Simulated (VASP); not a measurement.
# BiSb (R3m) in VASP: notebook, part 3 of 3

VASP 6.6.1. Earlier steps stand in the parts before.

### Step 6. Single point, r2SCAN+D4

This run uses another cell than the first one, of 35.04 Å³/atom.

Input file POSCAR:

```
BiSb
1.0
    2.2459119535      1.2966772708      4.0101751527
   -2.2459119535      1.2966772708      4.0101751527
    0.0000000000     -2.5933555504      4.0101751527
Sb Bi
1 1
Direct
    0.7680310000      0.7680310000      0.7680310000
    0.2319670000      0.2319670000      0.2319670000
```

Input file INCAR.step1:

```
SYSTEM = BiSb
  PREC = Accurate
  ENCUT = 550
  ISMEAR = 0
  SIGMA = 0.01
  LREAL = .FALSE.
  LASPH = .TRUE.
  NELM = 120
  NBANDS = 17
  GGA = PE
  ALGO = Normal
  EDIFF = 1E-5
  LWAVE = .TRUE.
  LCHARG = .FALSE.
  GGA_COMPAT = .FALSE.
```

Input file INCAR.step2:

```
SYSTEM = BiSb
  PREC = Accurate
  ENCUT = 550
  EDIFF = 1E-6
  ISMEAR = 0
  SIGMA = 0.01
  LREAL = .FALSE.
  LASPH = .TRUE.
  NELM = 120
  ALGO = Normal
  ISIF = 2
  LWAVE = .FALSE.
  LCHARG = .TRUE.
  METAGGA = R2SCAN
  LMIXTAU = .TRUE.
  IVDW = 13
  VDW_S6 = 1.0
  VDW_S8 = 0.6018749
  VDW_A1 = 0.51559235
  VDW_A2 = 5.77342911
  LELF = .TRUE.
  LVHAR = .TRUE.
  NBANDS = 17
  ISTART = 1
  GGA_COMPAT = .FALSE.
```

Input file KPOINTS:

```
Automatic mesh
0
G
  5 5 5
  0 0 0
```

Potentials or basis: VASP PAW PBE potentials, release 64 (Sb, Bi_d).

Run with:

```console
$ cat potpaw_PBE.64/Sb/POTCAR potpaw_PBE.64/Bi_d/POTCAR > POTCAR
$ cp INCAR.step1 INCAR
$ mpirun -np 1 vasp_std > vasp.out
$ cp INCAR.step2 INCAR
$ mpirun -np 1 vasp_std > vasp.out
```

OUTCAR:

```text
SYSTEM = BiSb
   PREC = Accurate
   ENCUT = 550
   EDIFF = 1E-6
   ISMEAR = 0
   LREAL = .FALSE.
   LASPH = .TRUE.
   NELM = 120
   ISIF = 2
   METAGGA = R2SCAN
   IVDW = 13
   ISTART = 1

 ion  position               nearest neighbor table
   1  0.768  0.768  0.768-   2 3.03   2 3.03   2 3.03   2 3.56   2 3.56   2 3.56
   2  0.232  0.232  0.232-   1 3.03   1 3.03   1 3.03   1 3.56   1 3.56   1 3.56

  LATTYP: Found a trigonal (rhomboedric) cell.
 ALAT       =     4.7756671998
 COS(alpha) =     0.5576690383

  Lattice vectors:

 A1 = (   2.2459119535,   1.2966772708,   4.0101751527)
[... 560 lines left out ...]

  DFT-D4 for vdW energy calculation

  Edisp (eV):   -0.30755

  FORCE on cell =-STRESS in cart. coord.  units (eV):
  Direction    XX          YY          ZZ          XY          YZ          ZX
  --------------------------------------------------------------------------------------
  -------------------------------------------------------------------------------------
  Total      -0.89869    -0.89868    -1.00577     0.00000     0.00000     0.00000
  in kB     -20.54844   -20.54843   -22.99700     0.00000     0.00000     0.00000
  external pressure =      -21.36 kB  Pullay stress =        0.00 kB

 VOLUME and BASIS-vectors are now :
 -----------------------------------------------------------------------------
  energy-cutoff  :      550.00
  volume of cell :       70.07
      direct lattice vectors                 reciprocal lattice vectors
     2.245911953  1.296677271  4.010175153     0.222626715  0.128533620  0.083121900
    -2.245911953  1.296677271  4.010175153    -0.222626715  0.128533620  0.083121900
     0.000000000 -2.593355550  4.010175153     0.000000000 -0.257067240  0.083121867

 POSITION                                       TOTAL-FORCE (eV/Angst)
 -----------------------------------------------------------------------------------
      0.00000     -0.00000      9.23982         0.000000     -0.000000      0.254213
      0.00000     -0.00000      2.79068         0.000000      0.000000     -0.254213
 -----------------------------------------------------------------------------------
    total drift:                                0.000000      0.000005     -0.001729

  FREE ENERGIE OF THE ION-ELECTRON SYSTEM (eV)
  ---------------------------------------------------
  free  energy   TOTEN  =       -84.5590042576 eV

  energy  without entropy=      -84.5590042576  energy(sigma->0) =      -84.55900426
```

OUTCAR.step1:

```text
SYSTEM = BiSb
   PREC = Accurate
   ENCUT = 550
   ISMEAR = 0
   LREAL = .FALSE.
   LASPH = .TRUE.
[... 595 lines left out ...]
      0.00000     -0.00000      9.23982         0.000000     -0.000000      0.082300
      0.00000     -0.00000      2.79068         0.000000      0.000000     -0.082300
 -----------------------------------------------------------------------------------
    total drift:                                0.000000      0.000005     -0.000302

  FREE ENERGIE OF THE ION-ELECTRON SYSTEM (eV)
  ---------------------------------------------------
  free  energy   TOTEN  =        -8.0801579941 eV

  energy  without entropy=       -8.0801579941  energy(sigma->0) =       -8.08015799
```

OSZICAR.step1:

```text
N       E                     dE             d eps       ncg     rms          rms(c)
DAV:   1     0.155685101743E+03    0.15569E+03   -0.10177E+04   646   0.120E+03
DAV:   2     0.309971108653E+01   -0.15259E+03   -0.14896E+03   727   0.308E+02
DAV:   3    -0.781660949362E+01   -0.10916E+02   -0.10838E+02   771   0.897E+01
DAV:   4    -0.809547817586E+01   -0.27887E+00   -0.27878E+00   798   0.160E+01
DAV:   5    -0.810504715345E+01   -0.95690E-02   -0.95686E-02   937   0.263E+00    0.202E+00
DAV:   6    -0.807872520479E+01    0.26322E-01   -0.10213E-01   864   0.202E+00    0.114E+00
DAV:   7    -0.807956796768E+01   -0.84276E-03   -0.17293E-02   737   0.769E-01    0.553E-01
DAV:   8    -0.808014873224E+01   -0.58076E-03   -0.29939E-03   742   0.359E-01    0.432E-02
DAV:   9    -0.808013652743E+01    0.12205E-04   -0.30079E-04   759   0.105E-01    0.219E-02
DAV:  10    -0.808015726344E+01   -0.20736E-04   -0.51521E-05   733   0.495E-02    0.380E-03
DAV:  11    -0.808015799412E+01   -0.73068E-06   -0.42054E-06   456   0.152E-02
   1 F= -.80801580E+01 E0= -.80801580E+01  d E =-.209400E-13
```

Run time: 2.9 min. Hardware: 1 thread of Intel Xeon 8259CL, shared host; peak memory 0.26 GiB.

Results:

```
Free energy                : -84.5590 eV
Pressure                   : -2.1 GPa
Largest force              : 0.254 eV/Å
Band gap on the k mesh     : 0.41 eV (least direct gap 0.61 eV)
Dispersion energy per atom : -0.154 eV
```

Forces in eV/Å, atoms in the order of the input:
```
Sb   0.000  0.000  0.254
Bi   0.000  0.000 -0.254
```

Stress tensor (GPa, compression positive):
```
-2.05  0.00  0.00
 0.00 -2.05  0.00
 0.00  0.00 -2.30
```

Caveat: the PAW data sets were made with another functional, which shifts forces and pressure a little; spin-orbit coupling is left out, which moves the levels of the heavy elements; an odd mesh through Γ misses points on the zone boundary, where band edges can lie.

### Step 7. Overview

```csv
cell,gap on the mesh (eV),pressure (GPa),largest force (eV/Å)
"a = 4.604 Å, angles 56.1°, 2 atoms",0.42,4.0,0.34
"a = 4.648 Å, angles 56.1°, 2 atoms",0.42,2.1,0.17
"a = 4.691 Å, angles 56.1°, 2 atoms",0.42,0.5,0.01
"a = 4.734 Å, angles 56.1°, 2 atoms",0.41,-0.9,0.13
"a = 4.776 Å, angles 56.1°, 2 atoms",0.41,-2.1,0.25
```

Alike in all rows: task single point; level r2SCAN+D4; potentials or basis VASP PAW PBE potentials, release 64 (Sb, Bi_d); no spin polarisation; k mesh 5 × 5 × 5; cutoff (eV) 550; smearing gaussian 0.01 eV.

Caveats: the PAW data sets were made with another functional, which shifts forces and pressure a little; spin-orbit coupling is left out, which moves the levels of the heavy elements; an odd mesh through Γ misses points on the zone boundary, where band edges can lie; the cell stands under pressure (at least some runs).

Absolute energies hang on the potentials; compare differences alone.
